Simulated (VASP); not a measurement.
# BP: energy above the lowest point, EXX against volume, fitted and tested on a withheld row

System: BP, 1 P and 1 B in the cell, space group F-43m. From the study “RPA total energies of BP”.

Method: exact exchange and RPA correlation on PBE orbitals, beside r2SCAN, beside HSE06; plane waves and PAW (VASP 6.6.1). PBE puts the volume 0.86 % above EXX+RPA, at roughly 1/47 of its cost. r2SCAN puts the volume 0.14 % below EXX+RPA, at roughly 1/16 of its cost. HSE06 puts the volume 0.93 % below EXX+RPA, at roughly 1/5 of its cost. Exact exchange and correlation are taken on one coarse mesh and aren't self-consistent; the correlation energy is extrapolated in the response cutoff by the program, which at the first volume adds -329 meV an atom to the value at the highest cutoff and varies with the volume; a small fit error says nothing about that part. NBANDS follows the largest plane-wave count of any k point, which rises in steps with the volume.

Results; the value marked ? is withheld:

```csv
volume (Å³/atom),"energy above the lowest point, EXX (meV/atom)"
10.981,45.73
11.331,16.56
11.682,?
12.032,0.00
12.383,9.15
```

Q: What energy above the lowest point, EXX should the row at volume = 11.682 Å³/atom hold? Fit a suitable law to the other rows.

**Law.** Energy against volume follows the Birch–Murnaghan form, which is a polynomial in the Eulerian strain: second order (which fixes B′ at 4), a parabola in t = (V/11.682)^(−2/3) − 1. In symbols, E = c0 + c1 t + c2 t², with energy above the lowest point, EXX in meV/atom.

**Fit.** Least squares on 4 rows gives c0 = 1.9293, c1 = 395.079 and c2 = 15323.2.

```csv
volume (Å³/atom),t,computed,fit,computed − fit
10.981,0.042118,45.73,45.751,-0.021
11.331,0.020546,16.56,16.515,0.045
12.032,-0.019488,0.00,0.049,-0.049
12.383,-0.038105,9.15,9.124,0.026
```

The slope vanishes at t = -0.01289, so the minimum lies at V = 11.682 × (1 + t)^(−3/2) = 11.91 Å³/atom. There B = V d²E/dV² = (4/9)(1 + t)² (d²E/dt²) / V = 179 GPa.

**Prediction.** At volume = 11.682 Å³/atom, t = 0, so the law predicts 1.929 meV/atom. The computed value is 1.96 meV/atom, 0.031 above the prediction. The row lies between fitted rows, so this is an interpolation.

Wall times in the study that this comes from, which may hold more runs than are used here (VASP, PBE, BP, 2 atoms, k-mesh 6×6×6, cutoff 440 eV), all on 8 MPI ranks of Intel Xeon 6975P-C (Granite Rapids), shared host:

| run | bands | screening cutoff | runs | wall time |
| --- | --- | --- | --- | --- |
| empty bands | – | – | 4 | 2.2 to 2.8 s each |
| ALGO = ACFDT | 464 | 200 eV | 1 | 42 s |
| SCF | – | – | 8 | 1.2 to 2 s each |
| ALGO = ACFDT | 528 | 200 eV | 4 | 48 to 64 s each |

Each time is that of one step. Some steps read the files of earlier runs, which need not all be listed here.

[Lines on the potential files, build, host, timing and source positions are cut from VASP's logs without a mark.]

[Logs are printed without paths, hosts, clocks, repeated set-up lines and the standing remarks that a program may print on its own settings, such as how far it seeks lower states.]

[Hosts, paths, dates, database ids (printed as entryN), source tags and the programs' standing remarks are cut or masked in the printed files.]

[Pressures printed for these runs are not shown converged in the cutoff: they can be off by several GPa and have the wrong sign.]
